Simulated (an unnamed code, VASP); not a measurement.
**Cross-check of AlP between VASP and the unnamed code**

One calculation is typed for both programs; each brings its own data sets. How far apart do they land? The cell is taken from a series of runs on this material, whose earlier steps may have relaxed, scaled, displaced or heated it; both programs get it as it stands.

Main program and level: unnamed code; plane waves, with VASP 6.6.1 beside it; LDA and PBEsol.

### Step 1. The starting structure

It takes space group F-43m (No. 216, cubic). The conventional cell has a = 5.434 Å, b = 5.434 Å, c = 5.434 Å, α = 90.00°, β = 90.00°, γ = 90.00°. Nearest to Al lie 4 P at 2.35 Å. P has 4 Al at 2.35 Å nearest. Farther neighbours are not listed.

### Step 2. VASP: dielectric response, LDA, pair 1

The response to a field tests empty states and converges slowly with the mesh.

Lines of VASP's logs that name or quote its potential files are left out.

File INCAR:

```
SYSTEM = AlP
PREC = Accurate
ENCUT = 400
EDIFF = 1E-08
NELM = 120
ISMEAR = 0
SIGMA = 0.01
LREAL = .FALSE.
ALGO = Normal
GGA = CA
NBANDS = 10
LORBIT = 11
LWAVE = .FALSE.
LCHARG = .FALSE.
ISIF = 2
LEPSILON = .TRUE.
LASPH = .TRUE.
GGA_COMPAT = .FALSE.
EFERMI = MIDGAP
KPAR = 2
```

File POSCAR:

```
AlP
1.0
    0.0000000000      2.7168897319      2.7168897319
    2.7168897319      0.0000000000      2.7168897319
    2.7168897319      2.7168897319      0.0000000000
Al P
1 1
Direct
    0.0000000000      0.0000000000      0.0000000000
    0.7500000000      0.7500000000      0.7500000000
```

File KPOINTS:

```
Automatic mesh
0
Gamma
8 8 8
0 0 0
```

PAW data sets: Al and P (LDA family, release 64).

Started as:

```console
$ mpirun -np 2 vasp_std
```

Numbers of over 12 decimals in the logs are rounded to 6 here.

The log of the run:

```text
[banner, memory and clock lines left out]
running    2 mpi-ranks, on    1 nodes
 distrk:  each k-point on    1 cores,    2 groups
 distr:  one band on    1 cores,    1 groups

 POSCAR found type information on POSCAR AlP
 POSCAR found :  2 types and       2 ions
 LDA part: xc-table for (Slater(with rela. corr.)+CA(PZ))
 , standard interpolation
 POSCAR, INCAR and KPOINTS ok, starting setup
 FFT: planning ... GRIDC
 FFT: planning ... GRID_SOFT
 FFT: planning ... GRID
 WAVECAR not read
 entering main loop
       N       E                     dE             d eps       ncg     rms          rms(c)
DAV:   1     0.809116866796E+01    0.80912E+01   -0.26199E+03   596   0.481E+02
DAV:   2    -0.111344804635E+02   -0.19226E+02   -0.18490E+02   750   0.847E+01
DAV:   3    -0.118450802974E+02   -0.71060E+00   -0.70985E+00   746   0.165E+01
DAV:   4    -0.118495829544E+02   -0.45027E-02   -0.45019E-02   702   0.156E+00
DAV:   5    -0.118496362695E+02   -0.53315E-04   -0.53315E-04   712   0.157E-01    0.470E+00
DAV:   6    -0.114831314541E+02    0.36650E+00   -0.73074E-01   650   0.337E+00    0.293E+00
DAV:   7    -0.114172643033E+02    0.65867E-01   -0.23259E-01   716   0.204E+00    0.146E+00
DAV:   8    -0.114121990397E+02    0.50653E-02   -0.17755E-02   618   0.659E-01    0.187E-01
DAV:   9    -0.114120381375E+02    0.16090E-03   -0.11751E-03   648   0.184E-01    0.570E-02
DAV:  10    -0.114120514607E+02   -0.13323E-04   -0.41115E-05   656   0.359E-02    0.176E-02
DAV:  11    -0.114120535541E+02   -0.20935E-05   -0.45114E-06   706   0.122E-02    0.131E-02
DAV:  12    -0.114120533239E+02    0.23024E-06   -0.15363E-06   646   0.533E-03    0.238E-03
DAV:  13    -0.114120533144E+02    0.94162E-08   -0.58760E-08   666   0.138E-03
   1 F= -.11412053E+02 E0= -.11412053E+02  d E =0.000000E+00
 Linear response reoptimize wavefunctions to high precision
DAV:   1    -0.114120533133E+02    0.11195E-08   -0.37524E-09   646   0.328E-04
DAV:   2    -0.114120533134E+02   -0.38369E-10   -0.36372E-11   318   0.450E-05
 Linear response G [H, r] |phi>, progress :
  Direction:   1
       N       E                     dE             d eps       ncg     rms
RMM:   1    -0.453091071873E+02   -0.45309E+02   -0.44203E+01  1484   0.437E+01
RMM:   2    -0.325745735462E+02    0.12735E+02   -0.43149E+00   961   0.121E+01
RMM:   3    -0.325427974581E+02    0.31776E-01   -0.12135E-01   961   0.202E+00
RMM:   4    -0.325410246921E+02    0.17728E-02   -0.30237E-03  1009   0.311E-01
RMM:   5    -0.325409619910E+02    0.62701E-04   -0.30174E-04  1000   0.539E-02
RMM:   6    -0.325409428512E+02    0.19140E-04   -0.31143E-05  1034   0.106E-02
RMM:   7    -0.325409405022E+02    0.23490E-05    0.95588E-07  1027   0.204E-03
RMM:   8    -0.325409400161E+02    0.48610E-06    0.10824E-05  1050   0.456E-04
RMM:   9    -0.325409397735E+02    0.24258E-06    0.34475E-06   798   0.117E-04
RMM:  10    -0.325409397720E+02    0.14855E-08   -0.15541E-07   653   0.558E-05
RMM:  11    -0.325409397719E+02    0.79332E-10    0.81903E-07   501   0.463E-05
RMM:  12    -0.325409397721E+02   -0.16016E-09   -0.20633E-06   425   0.463E-05
RMM:  13    -0.325409397721E+02   -0.35755E-10   -0.12354E-06   372   0.460E-05
RMM:  14    -0.325409397712E+02    0.95629E-09   -0.13876E-06   314   0.460E-05
 Linear response G [H, r] |phi>, progress :
  Direction:   2
       N       E                     dE             d eps       ncg     rms
RMM:   1    -0.437389124586E+02   -0.43739E+02   -0.60667E+01  1455   0.422E+01
RMM:   2    -0.333696068459E+02    0.10369E+02   -0.33674E+00   965   0.113E+01
RMM:   3    -0.333676574376E+02    0.19494E-02   -0.94679E-02   964   0.183E+00
RMM:   4    -0.333664418438E+02    0.12156E-02   -0.27362E-03  1006   0.290E-01
RMM:   5    -0.333663791367E+02    0.62707E-04   -0.28796E-04  1006   0.508E-02
RMM:   6    -0.333663604178E+02    0.18719E-04   -0.30981E-05  1031   0.100E-02
RMM:   7    -0.333663581668E+02    0.22510E-05   -0.42103E-06  1027   0.196E-03
RMM:   8    -0.333663577574E+02    0.40948E-06    0.32628E-06  1043   0.441E-04
RMM:   9    -0.333663575189E+02    0.23850E-06    0.10940E-06   797   0.120E-04
RMM:  10    -0.333663575188E+02    0.90097E-10   -0.21921E-07   628   0.614E-05
RMM:  11    -0.333663575185E+02    0.30026E-09    0.39452E-07   496   0.523E-05
RMM:  12    -0.333663575184E+02    0.87539E-10    0.17559E-06   435   0.524E-05
RMM:  13    -0.333663575191E+02   -0.70527E-09    0.25570E-06   347   0.521E-05
RMM:  14    -0.333663575193E+02   -0.25756E-09    0.71464E-08   298   0.519E-05
 Linear response G [H, r] |phi>, progress :
  Direction:   3
       N       E                     dE             d eps       ncg     rms
RMM:   1    -0.240509605820E+02   -0.24051E+02    0.14074E+02  1397   0.414E+01
RMM:   2    -0.205896655442E+02    0.34613E+01   -0.37627E+00   938   0.108E+01
RMM:   3    -0.205498820348E+02    0.39784E-01   -0.12281E-01   942   0.198E+00
RMM:   4    -0.205489311956E+02    0.95084E-03   -0.22172E-03   992   0.317E-01
RMM:   5    -0.205489577292E+02   -0.26534E-04   -0.82261E-05   997   0.569E-02
RMM:   6    -0.205489596979E+02   -0.19687E-05   -0.33875E-06  1023   0.117E-02
RMM:   7    -0.205489598480E+02   -0.15012E-06   -0.30582E-07  1033   0.230E-03
RMM:   8    -0.205489598605E+02   -0.12494E-07   -0.17287E-06   998   0.537E-04
RMM:   9    -0.205489598602E+02    0.26537E-09   -0.27325E-06   858   0.143E-04
[...]
RMM:  14    -0.205489598455E+02   -0.30514E-09    0.22148E-06   276   0.533E-05
 Linear response to external field (no local field effect), progress :
  Direction:   1
       N       E                     dE             d eps       ncg     rms          rms(c)
RMM:   1    -0.111706603149E+01   -0.11171E+01   -0.48195E+00  1319   0.362E+00
RMM:   2    -0.115518429617E+01   -0.38118E-01   -0.16830E-02   958   0.725E-01
RMM:   3    -0.115538625023E+01   -0.20195E-03   -0.27593E-04   952   0.813E-02
RMM:   4    -0.115538823356E+01   -0.19833E-05   -0.43112E-06   994   0.117E-02
RMM:   5    -0.115538826916E+01   -0.35605E-07   -0.88310E-08   984   0.154E-03
RMM:   6    -0.115538826889E+01    0.26848E-09   -0.24313E-09   960   0.245E-04
 change of polarisation eV/A/(eV/A) component  1 :     2.311     1.278     0.228
 dielectric tensor                  component  1 :    11.425     5.768     1.031
 Linear response to external field (no local field effect), progress :
  Direction:   2
       N       E                     dE             d eps       ncg     rms          rms(c)
RMM:   1    -0.112933898233E+01   -0.11293E+01   -0.48456E+00  1320   0.362E+00
RMM:   2    -0.116792626157E+01   -0.38587E-01   -0.17830E-02   969   0.739E-01
RMM:   3    -0.116814157834E+01   -0.21532E-03   -0.29018E-04   952   0.831E-02
RMM:   4    -0.116814355436E+01   -0.19760E-05   -0.45214E-06   990   0.118E-02
RMM:   5    -0.116814358868E+01   -0.34315E-07   -0.93857E-08   986   0.156E-03
RMM:   6    -0.116814358825E+01    0.42347E-09   -0.36124E-09   953   0.247E-04
 change of polarisation eV/A/(eV/A) component  2 :     1.278     2.336    -0.252
 dielectric tensor                  component  2 :     5.768    11.540    -1.139
 Linear response to external field (no local field effect), progress :
  Direction:   3
       N       E                     dE             d eps       ncg     rms          rms(c)
RMM:   1    -0.456962185080E+00   -0.45696E+00   -0.17314E+00  1302   0.268E+00
RMM:   2    -0.466820967441E+00   -0.98588E-02   -0.73040E-03   948   0.524E-01
RMM:   3    -0.466918066945E+00   -0.97100E-04   -0.12175E-04   943   0.622E-02
RMM:   4    -0.466919001467E+00   -0.93452E-06   -0.19992E-06   981   0.894E-03
RMM:   5    -0.466919018041E+00   -0.16574E-07   -0.44786E-08   981   0.126E-03
RMM:   6    -0.466919018089E+00   -0.47514E-10   -0.10340E-09   942   0.203E-04
 change of polarisation eV/A/(eV/A) component  3 :     0.229    -0.253     0.934
 dielectric tensor                  component  3 :     1.033    -1.139     5.213
 Linear response to external field, progress :
  Direction:   1
       N       E                     dE             d eps       ncg     rms          rms(c)
RMM:   1    -0.901373587312E+00   -0.90137E+00   -0.38014E+00  4321   0.331E+00
RMM:   2    -0.929978916050E+00   -0.28605E-01   -0.13917E-02  3116   0.658E-01    0.146E+00
RMM:   3    -0.869953927041E+00    0.60025E-01   -0.42362E-02  3058   0.896E-01    0.749E-01
RMM:   4    -0.885637496864E+00   -0.15684E-01   -0.26157E-02  3130   0.737E-01    0.202E-01
RMM:   5    -0.899836560310E+00   -0.14199E-01   -0.10330E-03  3104   0.195E-01    0.504E-02
RMM:   6    -0.900071467437E+00   -0.23491E-03   -0.26802E-05  3222   0.323E-02    0.296E-02
RMM:   7    -0.900519105093E+00   -0.44764E-03   -0.34189E-06  3232   0.993E-03    0.165E-03
RMM:   8    -0.900550433283E+00   -0.31328E-04   -0.18491E-07  3303   0.230E-03    0.397E-04
RMM:   9    -0.900554447275E+00   -0.40140E-05    0.42885E-08  3296   0.642E-04    0.322E-04
RMM:  10    -0.900555346139E+00   -0.89886E-06    0.15124E-07  3039   0.122E-04    0.104E-04
RMM:  11    -0.900555156323E+00    0.18982E-06    0.48769E-08  2302   0.467E-05    0.723E-06
 change of polarisation eV/A/(eV/A) component  1 :     1.683     0.534     0.300
 dielectric tensor                  component  1 :     8.592     2.408     1.355
 Linear response to external field, progress :
  Direction:   2
       N       E                     dE             d eps       ncg     rms          rms(c)
RMM:   1    -0.901343743673E+00   -0.90134E+00   -0.38011E+00  4321   0.331E+00
RMM:   2    -0.929978608554E+00   -0.28635E-01   -0.13931E-02  3119   0.658E-01    0.146E+00
RMM:   3    -0.869953692088E+00    0.60025E-01   -0.42425E-02  3057   0.896E-01    0.749E-01
RMM:   4    -0.885638272669E+00   -0.15685E-01   -0.26201E-02  3130   0.737E-01    0.202E-01
RMM:   5    -0.899837851879E+00   -0.14200E-01   -0.10336E-03  3105   0.195E-01    0.504E-02
RMM:   6    -0.900071538249E+00   -0.23369E-03   -0.26929E-05  3225   0.323E-02    0.296E-02
RMM:   7    -0.900518942956E+00   -0.44740E-03   -0.34443E-06  3228   0.993E-03    0.165E-03
RMM:   8    -0.900550383472E+00   -0.31441E-04   -0.18667E-07  3316   0.230E-03    0.397E-04
RMM:   9    -0.900554409585E+00   -0.40261E-05    0.25154E-08  3292   0.642E-04    0.322E-04
RMM:  10    -0.900555308419E+00   -0.89883E-06    0.40374E-08  3038   0.122E-04    0.104E-04
RMM:  11    -0.900555116246E+00    0.19217E-06   -0.15681E-08  2316   0.465E-05    0.759E-06
 change of polarisation eV/A/(eV/A) component  2 :     0.508     1.683     0.290
 dielectric tensor                  component  2 :     2.291     8.592     1.309
 Linear response to external field, progress :
  Direction:   3
       N       E                     dE             d eps       ncg     rms          rms(c)
RMM:   1    -0.901342643779E+00   -0.90134E+00   -0.38011E+00  4319   0.331E+00
RMM:   2    -0.929978611037E+00   -0.28636E-01   -0.13931E-02  3119   0.658E-01    0.146E+00
RMM:   3    -0.869953683583E+00    0.60025E-01   -0.42425E-02  3057   0.896E-01    0.749E-01
RMM:   4    -0.885638270191E+00   -0.15685E-01   -0.26201E-02  3130   0.737E-01    0.202E-01
RMM:   5    -0.899837829118E+00   -0.14200E-01   -0.10336E-03  3103   0.195E-01    0.504E-02
RMM:   6    -0.900071548381E+00   -0.23372E-03   -0.26931E-05  3224   0.323E-02    0.296E-02
RMM:   7    -0.900518951371E+00   -0.44740E-03   -0.34450E-06  3225   0.993E-03    0.165E-03
RMM:   8    -0.900550387409E+00   -0.31436E-04   -0.18727E-07  3308   0.230E-03    0.397E-04
RMM:   9    -0.900554413848E+00   -0.40264E-05    0.28930E-08  3301   0.642E-04    0.322E-04
RMM:  10    -0.900555312837E+00   -0.89899E-06    0.64499E-08  3046   0.122E-04    0.104E-04
RMM:  11    -0.900555120322E+00    0.19252E-06    0.20258E-08  2301   0.466E-05    0.760E-06
 change of polarisation eV/A/(eV/A) component  3 :     0.404     0.430     1.683
 dielectric tensor                  component  3 :     1.823     1.941     8.592
 Born effective charges drift removed
```

Parts of OUTCAR (step 2):

```text
ion  position               nearest neighbor table
   1  0.000  0.000  0.000-   2 2.35   2 2.35   2 2.35   2 2.35
   2  0.750  0.750  0.750-   1 2.35   1 2.35   1 2.35   1 2.35

  LATTYP: Found a face centered cubic cell.
 ALAT       =     5.4337794638

 Subroutine GETGRP returns: Found 24 space group operations
 (whereof 24 operations were pure point group operations)

The static configuration has the point symmetry T_d .

 Found     29 irreducible k-points:

   k-points           NKPTS =     29   k-points in BZ     NKDIM =     29   number of bands    NBANDS=     10

   dimension x,y,z NGX =    28 NGY =   28 NGZ =   28
   dimension x,y,z NGXF=    56 NGYF=   56 NGZF=   56

   ENCUT  =  400.0 eV  29.40 Ry    5.42 a.u.   6.27  6.27  6.27*2*pi/ulx,y,z

   NELECT =       8.0000    total number of electrons

 k-points in reciprocal lattice and weights: Automatic mesh
   0.00000000  0.00000000  0.00000000       0.002
   0.12500000  0.00000000  0.00000000       0.016
   0.25000000  0.00000000  0.00000000       0.016
   0.37500000  0.00000000  0.00000000       0.016
   0.50000000  0.00000000  0.00000000       0.008
   0.12500000  0.12500000  0.00000000       0.012
   0.25000000  0.12500000  0.00000000       0.047
   0.37500000  0.12500000  0.00000000       0.047
   0.50000000  0.12500000  0.00000000       0.047
[...]
-0.37500000  0.50000000  0.12500000       0.023
  -0.25000000  0.50000000  0.25000000       0.012

 average (electrostatic) potential at core
       1 -73.1199       2 -83.6183

  Total        0.0161055      0.0161055      0.0161055     -0.0000000      0.0000000     -0.0000000
  in kB        0.6433374      0.6433374      0.6433374     -0.0000000      0.0000000     -0.0000000
  external PRESSURE =       0.6433374 kB  Pullay stress =       0.0000000 kB

  energy-cutoff  :      400.00
  volume of cell :       40.11
      direct lattice vectors                 reciprocal lattice vectors
     0.000000000  2.716889732  2.716889732    -0.184033969  0.184033969  0.184033969
     2.716889732  0.000000000  2.716889732     0.184033969 -0.184033969  0.184033969
     2.716889732  2.716889732  0.000000000     0.184033969  0.184033969 -0.184033969

 POSITION                                       TOTAL-FORCE (eV/Angst)
 -----------------------------------------------------------------------------------
      0.00000      0.00000      0.00000        -0.000000     -0.000000      0.000000
      4.07533      4.07533      4.07533         0.000000      0.000000     -0.000000
 -----------------------------------------------------------------------------------
    total drift:                                0.000000      0.000000     -0.000000

 MACROSCOPIC STATIC DIELECTRIC TENSOR (including local field effects in DFT)
 ------------------------------------------------------
           8.591951    -0.000000    -0.000000
           0.000000     8.591951     0.000000
           0.000000    -0.000000     8.591951
 ------------------------------------------------------

 PIEZOELECTRIC TENSOR (including local field effects)  for field in x, y, z        (C/m^2)
          XX          YY          ZZ          XY          YZ          ZX
  --------------------------------------------------------------------------------
  x     0.00000    -0.00000    -0.00000     0.00000     0.68267     0.00000
  y    -0.00000     0.00000    -0.00000     0.00000     0.00000     0.68267
  z    -0.00000    -0.00000     0.00000     0.68267     0.00000     0.00000

 BORN EFFECTIVE CHARGES (including local field effects) (in |e|, cummulative output)
 ---------------------------------------------------------------------------------
 ion    1
    1     2.23246     0.00000     0.00000
    2     0.00000     2.23246    -0.00000
    3     0.00000     0.00000     2.23246
 ion    2
    1    -2.23246    -0.00000    -0.00000
    2     0.00000    -2.23246     0.00000
    3     0.00000     0.00000    -2.23246
```

[end of part 1 of 3]

[Lines on the potential files, build, host, timing and source positions are cut from VASP's logs without a mark.]

[Logs are printed without paths, hosts, clocks, repeated set-up lines and the standing remarks that a program may print on its own settings, such as how far it seeks lower states.]

[Hosts, paths, dates, database ids (printed as entryN), source tags and the programs' standing remarks are cut or masked in the printed files.]

[VASP runs that did not converge can be left out without a line of their own.]
